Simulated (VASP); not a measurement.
Wanted: the native input for a VASP 6.6.1 run.

```yaml
Task: md scan
Functional: PBE
Potentials_or_basis: VASP PAW PBE potentials, release 64 (Ba_sv)
Cutoff: 230 eV
k_mesh: 7 × 7 × 5
Occupations: methfessel-paxton, width 0.15 eV
Spin: no spin polarisation
Mode_name: transverse mode at X
Step_ang: 0.02
Start_ang: -0.08
Mode_mass_amu: 68.6635
Ladder: scan
Ladder_role: point
Ladder_axis: ENCUT
Ladder_value: 230
Further_INCAR_settings: ALGO = Normal; EDIFF = 1e-07; ISYM = 0; IBRION = 0; POTIM = 1; NSW = 9
```

The structure of Ba lies in POSCAR:

```
Ba
1.0
    3.2326650028      3.2326650028      0.0000000000
   -3.2326650028      3.2326650028      0.0000000000
    0.0000000000      0.0000000000      6.4653300056
Ba
2
Direct
   -0.0061868458      0.0061868458      0.0000000000
    0.5061868458      0.4938131542      0.5000000000

    0.0100000000   0.0000000000   0.0000000000
   -0.0100000000   0.0000000000   0.0000000000
```

This isn't the form of Ba at room conditions, which is bcc.

The input as run:

INCAR

```
SYSTEM = Ba
GGA = PE
PREC = Accurate
ENCUT = 230
EDIFF = 1E-7
ALGO = Normal
LREAL = .False.
LASPH = .True.
ISMEAR = 1
SIGMA = 0.15
ISYM = 0
LWAVE = .False.
LCHARG = .False.
IBRION = 0
SMASS = -2
POTIM = 1
NSW = 9
NELMIN = 4
KPAR = 2
```

KPOINTS

```
Automatic mesh
0
Gamma
  7 7 5
  0 0 0
```

Potentials or basis: VASP PAW PBE potentials, release 64 (Ba_sv).

Run with:

```sh
$ cat potpaw_PBE.64/Ba_sv/POTCAR > POTCAR
$ mpirun -np 2 vasp_std > vasp.out
```

Wall time 33 s on 2 MPI ranks on Intel(R) Xeon(R) 6975P-C (Granite Rapids), with other jobs on the host, peak memory 0.24 GiB a rank.
